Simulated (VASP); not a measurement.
# Na2S: vacancies and antisites compared, part 13 of 14

Aim: formation energies of the vacancies and antisites of Na2S, in the two limits of its composition. The start is a cell from a database of measured crystal structures.

VASP 6.6.1, plane waves and PAW; the level of theory is named at each step.

So far, formation energy of the neutral defect (eV): step 9 (this defect's formation energies, 35 atoms, defect vacancy, element Na) 2.89; step 16 (this defect's formation energies, 35 atoms, defect vacancy, element S) 4.07; step 21 (energies of this defect, 36 atoms, defect substitution, element S) 5.61.

The database entry behind the starting cell differs from later determinations by our own check (about 0.15 % long), so it need not match the best structure at ambient conditions.

### Step 22. Relaxing the defect, 36 atoms, spin collinear, charge 0

This step: PBE, spin-polarised, with small moments to start from; plane waves and PAW (S, Na) (VASP 6.6.1).

System of this step: Na23S13. The cell holds 36 atoms: 13 S and 23 Na. Its edges and angles: a = 9.259 Å, b = 9.259 Å, c = 13.888 Å, α = 60.0°, β = 60.0°, γ = 60.0°. It derives from Na2S. Nearest the centre at fractional (0.375, 0.375, 0.250): S13 at 0.03 Å, S8 at 2.79 Å, S11 at 2.81 Å, S5 at 2.82 Å, S10 at 2.86 Å, Na29 at 3.24 Å, Na26 at 3.25 Å, Na32 at 3.28 Å.

File INCAR:

```
SYSTEM = Na23S13
PREC = Normal
ENCUT = 300
EDIFF = 1E-05
NELM = 120
ISMEAR = 0
SIGMA = 0.05
LREAL = Auto
ALGO = Fast
GGA = PE
ISPIN = 2
MAGMOM = 0 0 0 0 0.6 0 0 0.6 0 0 0.6 0 0.6 0 0 0 0 0 0 0 0 0 0 0 0 0 0 0 0 0 0 0 0 0 0 0
LORBIT = 11
LWAVE = True
LCHARG = .TRUE.
NCORE = 8
IBRION = 2
NSW = 50
ISIF = 2
EDIFFG = -0.03
POTIM = 0.4
MAXMIX = 40
ISYM = 0
```

File POSCAR:

```
Na23S13
1.0
    0.0000000000      6.5470000000      6.5470000000
    6.5470000000      0.0000000000      6.5470000000
    9.8205000000      9.8205000000      0.0000000000
S Na
13 23
Direct
    0.0000000000      0.0000000000      0.0000000000
    0.0000000000      0.0000000000      0.3333333300
    0.0000000000      0.0000000000      0.6666666700
    0.0000000000      0.5000000000      0.0000000000
    0.0019711200      0.4923198000      0.3313508800
    0.0000000000      0.5000000000      0.6666666700
    0.5000000000      0.0000000000      0.0000000000
    0.4961505700      0.0054601400      0.3338675600
    0.5000000000      0.0000000000      0.6666666700
    0.5015675800      0.4994414100      0.9975566700
    0.5014691100      0.4978012800      0.3317149300
    0.5000000000      0.5000000000      0.6666666700
    0.3779972300      0.3755951400      0.2476059000
    0.3750000000      0.3750000000      0.5833333300
    0.3750000000      0.3750000000      0.9166666700
    0.3750000000      0.8750000000      0.2500000000
    0.3750000000      0.8750000000      0.5833333300
    0.3750000000      0.8750000000      0.9166666700
    0.8750000000      0.3750000000      0.2500000000
    0.8750000000      0.3750000000      0.5833333300
    0.8750000000      0.3750000000      0.9166666700
    0.8750000000      0.8750000000      0.2500000000
    0.8750000000      0.8750000000      0.5833333300
    0.8750000000      0.8750000000      0.9166666700
    0.1250000000      0.1250000000      0.0833333300
    0.1286519500      0.1256326900      0.4122111800
    0.1250000000      0.1250000000      0.7500000000
    0.1230857300      0.6219143700      0.0834561200
    0.1307032000      0.6219598500      0.4147903300
    0.1250000000      0.6250000000      0.7500000000
    0.6282740400      0.1197428200      0.0859602000
    0.6296205600      0.1251058100      0.4143493400
    0.6250000000      0.1250000000      0.7500000000
    0.6316303300      0.6229047900      0.0804487300
    0.6250000000      0.6250000000      0.4166666700
    0.6250000000      0.6250000000      0.7500000000
```

File KPOINTS:

```
Automatic mesh
0
Gamma
2 2 1
0 0 0
```

The projector-augmented-wave data sets are S and Na (PBE family, release 64).

Launch:

```bash
> mpirun -np 8 vasp_std
```

Output:

```text
[banner, memory and clock lines left out]
running    8 mpi-ranks, on    1 nodes
[...]
[... a notice as in an earlier step ...]

 LDA part: xc-table for (Slater+PW92), standard interpolation
 [... a notice as in an earlier step ...]

 POSCAR, INCAR and KPOINTS ok, starting setup
[...]
entering main loop
       N       E                     dE             d eps       ncg     rms          rms(c)
DAV:   1     0.440920750637E+03    0.44092E+03   -0.24267E+04  1120   0.701E+02
DAV:   2    -0.470114764799E+02   -0.48793E+03   -0.47024E+03  1526   0.166E+02
DAV:   3    -0.124144709695E+03   -0.77133E+02   -0.76219E+02  1408   0.686E+01
DAV:   4    -0.127494925390E+03   -0.33502E+01   -0.33409E+01  1304   0.182E+01
[...]
RMM:  15    -0.118653588726E+03   -0.11260E-03   -0.43946E-04  1151   0.530E-02    0.468E-02
RMM:  16    -0.118653766640E+03   -0.17791E-03   -0.43492E-04  1120   0.509E-02    0.236E-02
RMM:  17    -0.118653760008E+03    0.66323E-05   -0.37311E-05   897   0.187E-02
   1 F= -.11865376E+03 E0= -.11865376E+03  d E =-.118654E+03  mag=     3.0001
[... from here on, the cycles between the ionic steps are left out ...]
   2 F= -.11873103E+03 E0= -.11873103E+03  d E =-.772688E-01  mag=     3.0000
   3 F= -.11888171E+03 E0= -.11888171E+03  d E =-.227953E+00  mag=     3.0000
   4 F= -.11881595E+03 E0= -.11881595E+03  d E =-.162194E+00  mag=     3.0000
   5 F= -.11891654E+03 E0= -.11891654E+03  d E =-.262777E+00  mag=     3.0000
   6 F= -.11894028E+03 E0= -.11894028E+03  d E =-.237462E-01  mag=     3.0001
   7 F= -.11898212E+03 E0= -.11898212E+03  d E =-.655863E-01  mag=     3.0001
   8 F= -.11898673E+03 E0= -.11898673E+03  d E =-.701932E-01  mag=     3.0001
   9 F= -.11899626E+03 E0= -.11899626E+03  d E =-.953298E-02  mag=     3.0000
  10 F= -.11900091E+03 E0= -.11900091E+03  d E =-.141777E-01  mag=     3.0000
  11 F= -.11900460E+03 E0= -.11900460E+03  d E =-.368769E-02  mag=     3.0000
  12 F= -.11900520E+03 E0= -.11900520E+03  d E =-.429004E-02  mag=     3.0000
  13 F= -.11900620E+03 E0= -.11900620E+03  d E =-.100565E-02  mag=     3.0000
 trial-energy change:   -0.001006  1 .order   -0.001031   -0.001583   -0.000478
 step:   7.7070(harm=  7.7070)  dis= 0.01118  next Energy=  -119.006332 (dE=-0.113E-02)
 reached required accuracy - stopping structural energy minimisation
 writing wavefunctions
```

Elapsed: 3 min, on 8 MPI ranks of AMD EPYC 7R43, shared host; peak memory 0.9 GiB.

Parts of OUTCAR (step 22):

```text
  Total        0.1104053      0.1107794     -0.1078447      0.2849100     -0.0589822     -0.0466409
  in kB        0.2101126      0.2108247     -0.2052395      0.5422130     -0.1122492     -0.0887625
  external PRESSURE =       0.0718993 kB  Pullay stress =       0.0000000 kB

 POSITION                                       TOTAL-FORCE (eV/Angst)
 -----------------------------------------------------------------------------------
      6.55025      6.55544     13.08838         0.001402      0.002612      0.001368
      3.25299      3.26207      0.01575        -0.007323     -0.005692      0.004258
     13.08735      6.54615      6.55076        -0.001539     -0.000049      0.000064
      3.27503      6.55411      9.80915        -0.000154      0.000458      0.001354
      6.62724      9.74933      9.72883         0.002911      0.003639      0.005172
      9.78323      6.53550      3.29875         0.001617      0.003628     -0.000169
      6.54789      3.28287      9.80954         0.001239     -0.004605      0.000101
      9.74268      6.63831      9.72978         0.001117     -0.002040      0.001478
      6.52911      9.79268      3.29908        -0.002019      0.000782      0.000431
     12.97340     12.97926      6.66303        -0.001709     -0.002230      0.003139
      6.62957      6.63996      6.62509         0.000841      0.001261     -0.005500
      9.82963      9.83525      6.52571        -0.001421      0.001003     -0.002401
      4.89694      4.90340      4.91714        -0.001762     -0.002069      0.005903
      8.20561      8.21354      4.87918         0.002409      0.003262      0.006429
[...]
-----------------------------------------------------------------------------------
    total drift:                                0.013880      0.000104      0.005092

  FREE ENERGIE OF THE ION-ELECTRON SYSTEM (eV)
  ---------------------------------------------------
  free  energy   TOTEN  =      -119.0062035972 eV

  energy  without entropy=     -119.0062035972  energy(sigma->0) =     -119.00620360

 magnetization (x)
# of ion       s       p       d       tot
------------------------------------------
    1       -0.000  -0.000   0.000  -0.000
    2       -0.000   0.001   0.000   0.000
    3       -0.000   0.000   0.000   0.000
    4       -0.000   0.000   0.000   0.000
    5        0.012   0.205   0.000   0.218
    6        0.000   0.005   0.000   0.005
    7       -0.000   0.000   0.000   0.000
    8        0.012   0.205   0.000   0.217
    9        0.000   0.005   0.000   0.005
   10        0.011   0.194   0.000   0.205
   11        0.012   0.203   0.000   0.215
   12        0.001   0.016   0.000   0.017
   13        0.023   0.898   0.000   0.920
[...]
--------------------------------------------------
tot          0.077   1.744   0.000   1.820

[... 2 parts as in an earlier step ...]

[... 2 further parts left out ...]
[key lines of the parts left out:]
E-fermi :   1.3757
```

The run ended after 13 ionic steps, 0.352 eV below its first step, once the forces on the free atoms met EDIFFG = -0.03.

The 4 first neighbours (S) lie 2.83 Å from the site in the perfect crystal and 2.99 Å on average from the atom on it after the relaxation (+5.6 %).

### Step 23. One level near or in the gap, 36 atoms, charge 0, defect S on the Na site

File INCAR:

```
SYSTEM = Na23S13
PREC = Normal
ENCUT = 300
EDIFF = 1E-05
NELM = 120
ISMEAR = 0
SIGMA = 0.05
LREAL = Auto
ALGO = Fast
GGA = PE
ISPIN = 2
MAGMOM = 0 0 0 0 0.6 0 0 0.6 0 0 0.6 0 0.6 0 0 0 0 0 0 0 0 0 0 0 0 0 0 0 0 0 0 0 0 0 0 0
LWAVE = .FALSE.
LCHARG = .FALSE.
ISYM = 0
ISTART = 1
LPARD = .TRUE.
IBAND = 50
KPUSE = 1
LSEPB = .FALSE.
LSEPK = .FALSE.
NBANDS = 70
```

File POSCAR:

```
Na23S13
1.0
    0.0000000000      6.5470000000      6.5470000000
    6.5470000000      0.0000000000      6.5470000000
    9.8205000000      9.8205000000      0.0000000000
S Na
13 23
Direct
    0.9999675198      0.9991746354      0.0008808274
    0.0018955882      0.0005095067      0.3309052743
    0.0007310647      0.9998438923      0.6660931304
    0.9995594576      0.4987072737      0.0010179802
    0.9814360088      0.5045620682      0.3384626899
    0.0038967811      0.4999603766      0.6628979689
    0.4998113728      0.9985152182      0.0010802916
    0.5059878218      0.9801555095      0.3386390654
    0.5011954633      0.0027118341      0.6630368128
    0.5093089806      0.5084141780      0.9821103071
    0.5067577947      0.5051702188      0.3382940346
    0.4988032167      0.4979453305      0.6689666291
    0.3760193609      0.3750329004      0.2486225448
    0.3732327816      0.3720216558      0.5875447135
    0.3741559224      0.3731215836      0.9146776914
    0.3741727643      0.8762635857      0.2482463675
    0.3704088409      0.8742752148      0.5877214502
    0.3751662100      0.8804725914      0.9127263132
    0.8776812426      0.3726105795      0.2480659632
    0.8751516467      0.3694190842      0.5876717161
    0.8815393722      0.3740985643      0.9127843407
    0.8776555587      0.8764026212      0.2483283370
    0.8810801111      0.8795735700      0.5750644450
    0.8721361929      0.8709365337      0.9234894354
    0.1258824270      0.1245454292      0.0824410258
    0.1371228696      0.1356944827      0.4089045360
    0.1239884223      0.1228436496      0.7509316541
    0.1390820751      0.6126378713      0.0898635437
    0.1380770328      0.6119899768      0.4086510683
    0.1210443630      0.6276909407      0.7504040931
    0.6137045555      0.1380999294      0.0899595629
    0.6137079839      0.1363402452      0.4088332145
    0.6288038315      0.1198871462      0.7504215189
    0.6136359886      0.6124374623      0.0900404053
    0.6202324917      0.6189551079      0.4272166305
    0.6330883043      0.6318573323      0.7383162672
```

KPOINTS is that of step 22.

The run starts from files that an earlier step left in the folder.

Launch:

```bash
> mpirun -np 8 vasp_std
```

Output:

```text
[banner, memory and clock lines left out]
[...]
|                                                                             |
|           W    W    AA    RRRRR   N    N  II  N    N   GGGG   !!!           |
|           W    W   A  A   R    R  NN   N  II  NN   N  G    G  !!!           |
|           W    W  A    A  R    R  N N  N  II  N N  N  G       !!!           |
|           W WW W  AAAAAA  RRRRR   N  N N  II  N  N N  G  GGG   !            |
|           WW  WW  A    A  R   R   N   NN  II  N   NN  G    G                |
|           W    W  A    A  R    R  N    N  II  N    N   GGGG   !!!           |
|                                                                             |
|     For optimal performance we recommend to set                             |
|       NCORE = 2 up to number-of-cores-per-socket                            |
|     NCORE specifies how many cores store one orbital (NPAR=cpu/NCORE).      |
|     This setting can greatly improve the performance of VASP for DFT.       |
|     The default, NCORE=1 might be grossly inefficient on modern             |
[...]
|     The number of bands has been changed from the values supplied in        |
|     The orbitals not found in the WAVECAR file will be initialized with     |
|     random numbers, which is usually adequate. For correlated               |
|     calculations, however, you should redo the groundstate calculation.     |
|     I found NBANDS = 70. Now, NBANDS = 72.                                  |
|                                                                             |

 found WAVECAR, reading the header
  number of bands has changed, file:    70 present:    72
  trying to continue reading WAVECAR, but it might fail
 POSCAR, INCAR and KPOINTS ok, starting setup
[...]
reading WAVECAR
 random initialization beyond band           70
 the WAVECAR file was read successfully
Calculating partial charge density.
NBMOD not found, set to   1
Use   1 KPOINTS:           1

NBMOD is set to   1
Selected bands:    50
Selected     1 kpoints to calculate charge density.
Selected k-points:     1
Calculating partial charge density only with a part of the kpoint set.
This may change the weights of the k-points.
So I hope you know, what you are doing.
k-point no.    1; bands inside the range    1
  50
Finished calculating partial charge density.
VASP will stop now.

[... 3 parts as in an earlier step ...]
```

The job ended after 7 s (8 MPI ranks; 51 s of CPU time).

From OUTCAR (step 23):

```text
[... 2 parts as in an earlier step ...]
```

### Step 24. Relaxing the defect, 36 atoms, charge -1

This step: PBE; plane waves and PAW (S, Na) (VASP 6.6.1).

This cell carries charge -1, set by NELECT and balanced by a uniform background.

File INCAR:

```
SYSTEM = Na23S13
PREC = Normal
ENCUT = 300
EDIFF = 1E-05
NELM = 120
ISMEAR = 0
SIGMA = 0.05
LREAL = Auto
ALGO = Fast
GGA = PE
NELECT = 102
LORBIT = 11
LWAVE = True
LCHARG = .FALSE.
NCORE = 8
IBRION = 2
NSW = 50
ISIF = 2
EDIFFG = -0.03
POTIM = 0.4
MAXMIX = 40
ISYM = 0
```

File POSCAR:

```
Na23S13
1.0
    0.0000000000      6.5470000000      6.5470000000
    6.5470000000      0.0000000000      6.5470000000
    9.8205000000      9.8205000000      0.0000000000
S Na
13 23
Direct
    0.0000000000      0.0000000000      0.0000000000
    0.0000000000      0.0000000000      0.3333333300
    0.0000000000      0.0000000000      0.6666666700
    0.0000000000      0.5000000000      0.0000000000
    0.0002094700      0.4975813400      0.3326960300
    0.0000000000      0.5000000000      0.6666666700
    0.5000000000      0.0000000000      0.0000000000
    0.5059028400      0.9987102300      0.3333512600
    0.5000000000      0.0000000000      0.6666666700
    0.5019546900      0.4990411400      0.9993495200
    0.4917348500      0.5065348700      0.3354464000
    0.5000000000      0.5000000000      0.6666666700
    0.3727853900      0.3779819800      0.2464418100
    0.3750000000      0.3750000000      0.5833333300
    0.3750000000      0.3750000000      0.9166666700
    0.3750000000      0.8750000000      0.2500000000
    0.3750000000      0.8750000000      0.5833333300
    0.3750000000      0.8750000000      0.9166666700
    0.8750000000      0.3750000000      0.2500000000
    0.8750000000      0.3750000000      0.5833333300
    0.8750000000      0.3750000000      0.9166666700
    0.8750000000      0.8750000000      0.2500000000
    0.8750000000      0.8750000000      0.5833333300
    0.8750000000      0.8750000000      0.9166666700
    0.1250000000      0.1250000000      0.0833333300
    0.1187614500      0.1244484800      0.4197711200
    0.1250000000      0.1250000000      0.7500000000
    0.1180816100      0.6264418500      0.0829636200
    0.1230656800      0.6240005700      0.4200327800
    0.1250000000      0.6250000000      0.7500000000
    0.6233628000      0.1262026800      0.0852083200
    0.6228549000      0.1168311200      0.4213218500
    0.6250000000      0.1250000000      0.7500000000
    0.6247212800      0.6292306500      0.0815295900
    0.6250000000      0.6250000000      0.4166666700
    0.6250000000      0.6250000000      0.7500000000
```

KPOINTS is that of step 23.

Launch:

```bash
> mpirun -np 8 vasp_std
```

Output:

```text
[... set-up lines as in an earlier step ...]
 entering main loop
       N       E                     dE             d eps       ncg     rms          rms(c)
DAV:   1     0.453835071886E+03    0.45384E+03   -0.24807E+04   560   0.714E+02
DAV:   2    -0.416073974868E+02   -0.49544E+03   -0.47692E+03   744   0.167E+02
DAV:   3    -0.122523908002E+03   -0.80917E+02   -0.80065E+02   712   0.706E+01
DAV:   4    -0.126070926917E+03   -0.35470E+01   -0.35285E+01   656   0.187E+01
DAV:   5    -0.126222512113E+03   -0.15159E+00   -0.15145E+00   688   0.357E+00BRMIX: very serious problems
 the old and the new charge density differ
 old charge density:   101.00000 new  101.99999
    0.144E+01
RMM:   6    -0.116260137978E+03    0.99624E+01   -0.19727E+01   560   0.884E+00    0.992E+00
RMM:   7    -0.115789533939E+03    0.47060E+00   -0.10292E+01   560   0.643E+00    0.805E+00
RMM:   8    -0.115797459472E+03   -0.79255E-02   -0.10169E+00   568   0.273E+00    0.553E+00
RMM:   9    -0.115875454360E+03   -0.77995E-01   -0.48294E-01   560   0.202E+00    0.265E+00
[...]
1 F= -.11583229E+03 E0= -.11581479E+03  d E =-.115832E+03
[... from here on, the cycles between the ionic steps are left out ...]
   2 F= -.11608792E+03 E0= -.11607049E+03  d E =-.255631E+00
   4 F= -.11622784E+03 E0= -.11620960E+03  d E =-.395552E+00
   7 F= -.11690856E+03 E0= -.11689238E+03  d E =-.182289E+00
  10 F= -.11757711E+03 E0= -.11757709E+03  d E =-.850834E+00
  13 F= -.11798398E+03 E0= -.11798398E+03  d E =-.406867E+00
  16 F= -.11830612E+03 E0= -.11830612E+03  d E =-.314784E+00
  19 F= -.11868018E+03 E0= -.11868018E+03  d E =-.396420E-01
  22 F= -.11874569E+03 E0= -.11874569E+03  d E =-.426417E-01
  25 F= -.11877456E+03 E0= -.11877456E+03  d E =-.875919E-02
  28 F= -.11878532E+03 E0= -.11878532E+03  d E =-.513874E-02
  31 F= -.11879865E+03 E0= -.11879865E+03  d E =-.318611E-02
  34 F= -.11880552E+03 E0= -.11880552E+03  d E =-.687001E-02
  37 F= -.11880888E+03 E0= -.11880888E+03  d E =-.895162E-03
  39 F= -.11880948E+03 E0= -.11880948E+03  d E =-.150057E-02
  40 F= -.11880978E+03 E0= -.11880978E+03  d E =-.299113E-03
[...]
trial-energy change:   -0.000299  1 .order   -0.000292   -0.000313   -0.000270
 step:   3.4104(harm=  6.1298)  dis= 0.00429  next Energy=  -118.810607 (dE=-0.113E-02)
 reached required accuracy - stopping structural energy minimisation
 writing wavefunctions
```

Wall time 4.6 min (8 MPI ranks); peak memory 0.86 GiB; 37 min of CPU time.

OUTCAR, selected parts (step 24):

```text
  Total        7.9299678      7.9556072      7.6961803     -0.2209735      0.4676181     -0.5004962
  in kB       15.0915459     15.1403404     14.6466242     -0.4205354      0.8899254     -0.9524958
  external PRESSURE =      14.9595035 kB  Pullay stress =       0.0000000 kB

 POSITION                                       TOTAL-FORCE (eV/Angst)
 -----------------------------------------------------------------------------------
     16.35466      9.85653      6.57218        -0.007745      0.004936      0.007641
      9.74822      3.31055      6.62295         0.000497     -0.008126     -0.005168
     13.06737      6.56397      6.56158         0.025714      0.004877     -0.002908
      3.25144      0.03584      3.27802         0.001985      0.003399      0.004470
      6.79232      9.59055      9.56548         0.007980      0.003012      0.000136
      9.74533      6.55135      3.35279        -0.009342      0.000555     -0.004463
      6.53742      3.29277      9.82062        -0.001845     -0.008470      0.000766
      9.69163      6.74255      9.73994         0.004150      0.001771      0.000031
      6.51456      9.80148      3.32480         0.007729      0.000979      0.006964
     12.87386     12.97161      6.78024         0.004184     -0.002635     -0.012344
      6.60885      6.73018      6.69284         0.009936     -0.011120     -0.018837
      9.83707      9.87275      6.49969         0.000563      0.007265     -0.007270
      5.55386      4.23748      4.26394        -0.004438      0.000900      0.005383
      8.15694      8.23504      4.91873        -0.003208     -0.003058      0.021796
[...]
-----------------------------------------------------------------------------------
    total drift:                                0.023106     -0.001335      0.006486

  FREE ENERGIE OF THE ION-ELECTRON SYSTEM (eV)
  ---------------------------------------------------
  free  energy   TOTEN  =      -118.8097796812 eV

  energy  without entropy=     -118.8097796812  energy(sigma->0) =     -118.80977968

[... 3 parts as in an earlier step ...]

[... 1 further part left out ...]
[key lines of the parts left out:]
E-fermi :   1.8470
```

The run ended after 40 ionic steps, 2.977 eV below its first step, once the forces on the free atoms met EDIFFG = -0.03.

Atoms far from the defect moved by 0.11 Å (root mean square), as when the host itself distorts or a large defect strains so small a cell. In the first case part of the gain is the host's and not the defect's.

S left its start by 1.13 Å, and its nearest neighbours now lie at 2.12, 2.69 and 2.69 Å.

(Continued in part 14 of 14.)

[Lines on the potential files, build, host, timing and source positions are cut from VASP's logs without a mark.]

[Logs are printed without paths, hosts, clocks, repeated set-up lines and the standing remarks that a program may print on its own settings, such as how far it seeks lower states.]

[Hosts, paths, dates, database ids (printed as entryN), source tags and the programs' standing remarks are cut or masked in the printed files.]

[In band tables of VASP the shares of atoms and orbitals are scaled to a sum of 1 inside the atoms' spheres.]

[Runs that stopped without an error message from VASP are left out.]
